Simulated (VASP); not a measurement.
# CdGe2 (R-3m) in VASP: relaxation of cell and atoms with PBE

Aim: the relaxation of cell and atoms of CdGe2 with PBE.

All numbers are computed with VASP 6.6.1; they aren't measurements. Logs are shortened: lines on timing, memory, paths and dates and some standing lists are left out, and cuts for length are marked.

## 1. The cell of the first run

The structure is trigonal, space group R-3m (No. 166). Conventional cell: a = 3.802 Å, b = 3.802 Å, c = 14.957 Å, α = 90.00°, β = 90.00°, γ = 120.00°. Around Cd (site symmetry -3m) lie 8 Ge at 2.94 to 3.02 Å. Around Ge (site symmetry 3m) lie 3 Ge at 2.44 Å.

The cell comes from a database or a generator and needn't be the stable form of this composition.

## 2. Relaxation of cell and atoms, PBE (Ca -> Cd on all its sites, in the parent's cell)

INCAR

```
SYSTEM = CdGe2
PREC = Accurate
ENCUT = 600
EDIFF = 1E-6
ISMEAR = 0
SIGMA = 0.1
LREAL = .False.
LASPH = .True.
NELM = 100
ALGO = Normal
ISIF = 3
LWAVE = .False.
LCHARG = .False.
GGA = PE
IBRION = 2
NSW = 80
EDIFFG = -0.05
```

KPOINTS

```
regular mesh
0
Gamma
  6 6 6
  0 0 0
```

POSCAR

```
CdGe2
1.0
    1.9010041290      1.0975452456      4.9856583599
   -1.9010041290      1.0975452456      4.9856583599
    0.0000000000     -2.1950904912      4.9856583599
Cd Ge
1 2
Direct
    0.0000000000      0.0000000000      0.0000000000
    0.7978240743      0.7978240743      0.7978240743
    0.2021759257      0.2021759257      0.2021759257
```

Potentials or basis: VASP PAW PBE potentials, release 64 (Cd, Ge_d).

Started as:

```sh
$ cat potpaw_PBE.64/Cd/POTCAR potpaw_PBE.64/Ge_d/POTCAR > POTCAR
$ mpirun -np 1 vasp_std > vasp.out
```

OUTCAR:

```text
SYSTEM = CdGe2
   PREC = Accurate
   ENCUT = 600
   EDIFF = 1E-6
   ISMEAR = 0
   LREAL = .False.
   LASPH = .True.
   NELM = 100
   ISIF = 3
   GGA = PE
   IBRION = 2
   NSW = 80
   EDIFFG = -0.05

 ion  position               nearest neighbor table
   1  0.000  0.000  0.000-   2 2.94   3 2.94   2 2.94   2 2.94   3 2.94   3 2.94   3 3.02   2 3.02

   2  0.798  0.798  0.798-   3 2.44   3 2.44   3 2.44   1 2.94   1 2.94   1 2.94   1 3.02
   3  0.202  0.202  0.202-   2 2.44   2 2.44   2 2.44   1 2.94   1 2.94   1 2.94   1 3.02

  LATTYP: Found a trigonal (rhomboedric) cell.
 ALAT       =     5.4474958969
 COS(alpha) =     0.7564420599

  Lattice vectors:

 A1 = (   1.9010041290,   1.0975452456,   4.9856583599)
 A2 = (  -1.9010041290,   1.0975452456,   4.9856583599)
 A3 = (   0.0000000000,  -2.1950904912,   4.9856583599)

Analysis of symmetry for initial positions (statically):
=====================================================================
 Subroutine PRICEL returns:
 Original cell was already a primitive cell.

 Routine SETGRP: Setting up the symmetry group for a
 trigonal (rhombohedral) supercell.

 Subroutine GETGRP returns: Found 12 space group operations
 (whereof 12 operations were pure point group operations)
 out of a pool of 12 trial point group operations.

The static configuration has the point symmetry D_3d.

Analysis of symmetry for dynamics (positions and initial velocities):
=====================================================================
 Subroutine PRICEL returns:
 Original cell was already a primitive cell.

 Routine SETGRP: Setting up the symmetry group for a
 trigonal (rhombohedral) supercell.

 Subroutine GETGRP returns: Found 12 space group operations
 (whereof 12 operations were pure point group operations)
 out of a pool of 12 trial point group operations.

The dynamic configuration has the point symmetry D_3d.

 Subroutine INISYM returns: Found 12 space group operations
 (whereof 12 operations are pure point group operations),
 and found     1 'primitive' translations

----------------------------------------------------------------------------------------

                                     Primitive cell

  volume of cell :      62.4136

  direct lattice vectors                    reciprocal lattice vectors
     1.901004129  1.097545246  4.985658360     0.263018892  0.151854028  0.066858439
    -1.901004129  1.097545246  4.985658360    -0.263018892  0.151854028  0.066858439
     0.000000000 -2.195090491  4.985658360     0.000000000 -0.303708056  0.066858439

  length of vectors
     5.447495897  5.447495897  5.447495897     0.310980119  0.310980119  0.310980119
[... 93 lines left out ...]
   PSTRESS=    0.0 pullay stress
   NELECT =      40.0000    total number of electrons
   NUPDOWN=      -1.0000    fix difference up-down
   EMIN   =  10.00;   EMAX   =-10.00  energy-range for DOS
   EFERMI =   0.00;   METHOD = LEGACY
   ISMEAR =     0;   SIGMA  =   0.10  broadening in eV -4-tet -1-fermi 0-gaus
   EFERMI_NEDOS =   21; number of points for ismear=-14 and -15
   IALGO  =     38    algorithm
   IMIX   =      4    mixing-type and parameters
     AMIX     =   0.40;   BMIX     =  1.00
     AMIX_MAG =   1.60;   BMIX_MAG =  1.00
  volume/ion in A,a.u.               =      20.80       140.40
  Fermi-wavevector in a.u.,A,eV,Ry     =   1.411459  2.667272 27.105769  1.992218
  Thomas-Fermi vector in A             =   2.533309
   LORBIT       =      0    0 simple, 1 ext, 2 COOP (PROOUT), +10 PAW based schemes
   GGA     = PE    functional components
   LHFCALC =     F    Hartree Fock is set to
   AEXX    =    0.0000 exact exchange contribution
   IVDW    =     0    specifies the selected vdW correction
   LEPSILON=     F    determine dielectric tensor
   LRPA    =     F    only Hartree local field effects (RPA)
 conjugate gradient relaxation of ions
 non-spin polarized calculation
 Gauss-broadening in eV      SIGMA  =   0.10
  energy-cutoff  :      600.00
  volume of cell :       62.41
 maximum number of plane-waves:      2113
 NGX is ok and might be reduce to    48
   NGX = 21   NGY = 21   NGZ = 21

--------------------------------------- Ionic step        1  -------------------------------------------

 number of electron      40.0000001 magnetization

 Free energy of the ion-electron system (eV)
  ---------------------------------------------------
  ext. energy  EPLUGINS =         0.00000000
  ---------------------------------------------------
  free energy    TOTEN  =        -8.97557836 eV

  energy without entropy =       -8.97119194  energy(sigma->0) =       -8.97338515

------------------------ aborting loop because EDIFF is reached ----------------------------------------

  FORCE on cell =-STRESS in cart. coord.  units (eV):
  Direction    XX          YY          ZZ          XY          YZ          ZX
  --------------------------------------------------------------------------------------
  -------------------------------------------------------------------------------------
  Total        3.3076852      3.3076852      3.3657612      0.0000000      0.0000000      0.0000000
  in kB       84.9093458     84.9093458     86.4001741      0.0000000      0.0000000      0.0000000
  external PRESSURE =      85.4062886 kB  Pullay stress =       0.0000000 kB
[... 24 lines left out ...]
--------------------------------------- Ionic step        2  -------------------------------------------

 number of electron      40.0000003 magnetization

 E-fermi :   3.4115     XC(G=0):  -9.9777

 val. band max:        3.3633720828   @ k =   0.5000   0.5000   0.5000
 cond. band min:       3.4298493797   @ k =   0.3333   0.3333   0.3333
 fundamental gap:      0.0664772968
 Fermi energy:         3.4115353798

 k-point     1 :       0.0000    0.0000    0.0000
  band No.  band energies     occupation
      1     -21.1048      2.00000
      2     -21.1048      2.00000
      3     -21.0408      2.00000
      4     -21.0391      2.00000
      5     -21.0391      2.00000
      6     -20.9832      2.00000
[... 749 lines left out ...]
--------------------------------------- Ionic step        5  -------------------------------------------

 number of electron      39.9999997 magnetization

 Free energy of the ion-electron system (eV)
  ---------------------------------------------------
  ext. energy  EPLUGINS =         0.00000000
  ---------------------------------------------------
  free energy    TOTEN  =        -9.18158392 eV

  energy without entropy =       -9.17837639  energy(sigma->0) =       -9.17998015

 E-fermi :   3.6803     XC(G=0): -10.1282

 val. band max:        3.6217085031   @ k =   0.3333   0.3333   0.3333
 cond. band min:       3.7758746518   @ k =   0.1667   0.1667   0.1667
 fundamental gap:      0.1541661487
 Fermi energy:         3.6803420119

 k-point     1 :       0.0000    0.0000    0.0000
  band No.  band energies     occupation
      1     -20.8673      2.00000
      2     -20.8673      2.00000
      3     -20.7967      2.00000
      4     -20.7967      2.00000
      5     -20.7934      2.00000
      6     -20.7328      2.00000
[... 669 lines left out ...]
  FREE ENERGIE OF THE ION-ELECTRON SYSTEM (eV)
  ---------------------------------------------------
  free  energy   TOTEN  =        -9.1815839189 eV

  energy  without entropy=       -9.1783763908  energy(sigma->0) =       -9.17998015

 reached required accuracy - stopping structural energy minimisation
```

OSZICAR:

```text
N       E                     dE             d eps       ncg     rms          rms(c)
DAV:   1     0.351964778936E+03    0.35196E+03   -0.23047E+04  1776   0.464E+03
DAV:   2     0.370556561304E+02   -0.31491E+03   -0.31027E+03  1536   0.866E+02
DAV:   3    -0.780607283320E+01   -0.44862E+02   -0.44674E+02  1808   0.193E+02
DAV:   4    -0.943335664463E+01   -0.16273E+01   -0.16267E+01  1736   0.411E+01
[... 41 lines left out ...]
DAV:   2    -0.918451161410E+01    0.56485E-02   -0.12038E-02  1792   0.206E+00    0.344E-01
DAV:   3    -0.918159582736E+01    0.29158E-02   -0.38594E-03  2320   0.953E-01    0.909E-02
DAV:   4    -0.918157927975E+01    0.16548E-04   -0.11101E-03  1704   0.332E-01    0.317E-02
DAV:   5    -0.918158390011E+01   -0.46204E-05   -0.81647E-05  1920   0.114E-01    0.122E-02
DAV:   6    -0.918158391890E+01   -0.18798E-07   -0.40825E-06  1536   0.223E-02
   5 F= -.91815839E+01 E0= -.91799802E+01  d E =-.145034E-02
```

CONTCAR:

```text
CdGe2
   1.00000000000000
     1.9847235488659247    1.1458806751948316    5.1759023130287227
    -1.9847235488659247    1.1458806751948316    5.1759023130287227
     0.0000000000000000   -2.2917613503896632    5.1759023130287227
  Cd              Ge
     1     2
Direct
     0.0000000000000000    0.0000000000000000    0.0000000000000000
     0.7962391655665264    0.7962391655665264    0.7962391655665264
     0.2037608344334736    0.2037608344334736    0.2037608344334736

  0.00000000E+00  0.00000000E+00  0.00000000E+00
  0.00000000E+00  0.00000000E+00  0.00000000E+00
  0.00000000E+00  0.00000000E+00  0.00000000E+00
```

Run time: 4.7 min. Hardware: 1 thread of AMD EPYC 9R45 (Zen 5), shared host; peak memory 0.31 GiB.

Results:

```yaml
Free_energy: -9.1816 eV
Relaxed_volume: 23.54 Å³/atom
Relaxed_cell: a = 5.661 Å, b = 5.661 Å, c = 5.661 Å, α = 41.05°, β = 41.05°, γ = 41.05°
Space_group_after_relaxing_to_0.05_Å: R-3m (No. 166)
Energy_gained_by_relaxing: 68.7 meV/atom
Ionic_steps: 5
Pressure_after_relaxing: 0.0 GPa
Largest_force_after_relaxing: 0.028 eV/Å
Band_gap_on_the_k_mesh: none (metal or under the smearing width)
```

Forces on the atoms (eV/Å):
```
Cd   0.000  0.000  0.000
Ge   0.000  0.000  0.028
Ge   0.000  0.000 -0.028
```

Stress tensor (GPa, compression positive):
```
 0.20  0.00  0.00
 0.00  0.20  0.00
 0.00  0.00 -0.32
```

Step by step:
```tsv
step	energy change (eV)	largest force (eV/Å)	pressure (GPa)	volume (Å³)
1	0.0000	0.6663	8.54	62.41
2	-0.1889	0.1880	-1.63	72.98
3	-0.2046	0.0314	0.05	70.37
4	-0.2046	0.0439	0.00	70.53
5	-0.2060	0.0277	0.03	70.63
```

Final structure:
```
Cd Ge
1.0
     1.98472    1.14588    5.17590
    -1.98472    1.14588    5.17590
     0.00000   -2.29176    5.17590
Cd Ge
1 2
Direct
  0.00000 0.00000 0.00000
  0.79624 0.79624 0.79624
  0.20376 0.20376 0.20376
```

Levels at points of the mesh, in eV from the Fermi level:
```csv
k point,band 18,band 19,band 20,band 21,band 22,band 23
"(0.00, 0.00, 0.00)",-3.40,0.18,0.18,0.82,3.59,3.59
"(0.50, 0.00, 0.00)",-3.02,-1.74,-1.34,0.44,0.56,2.70
"(0.50, 0.50, 0.00)",-4.13,-2.68,-1.88,1.26,3.35,3.90
"(0.50, 0.50, 0.50)",-0.28,-0.13,-0.13,1.44,3.49,3.49
```

Caveat: the relaxation stopped at a loose force limit of 0.05 eV/Å, so its end isn't a converged minimum.
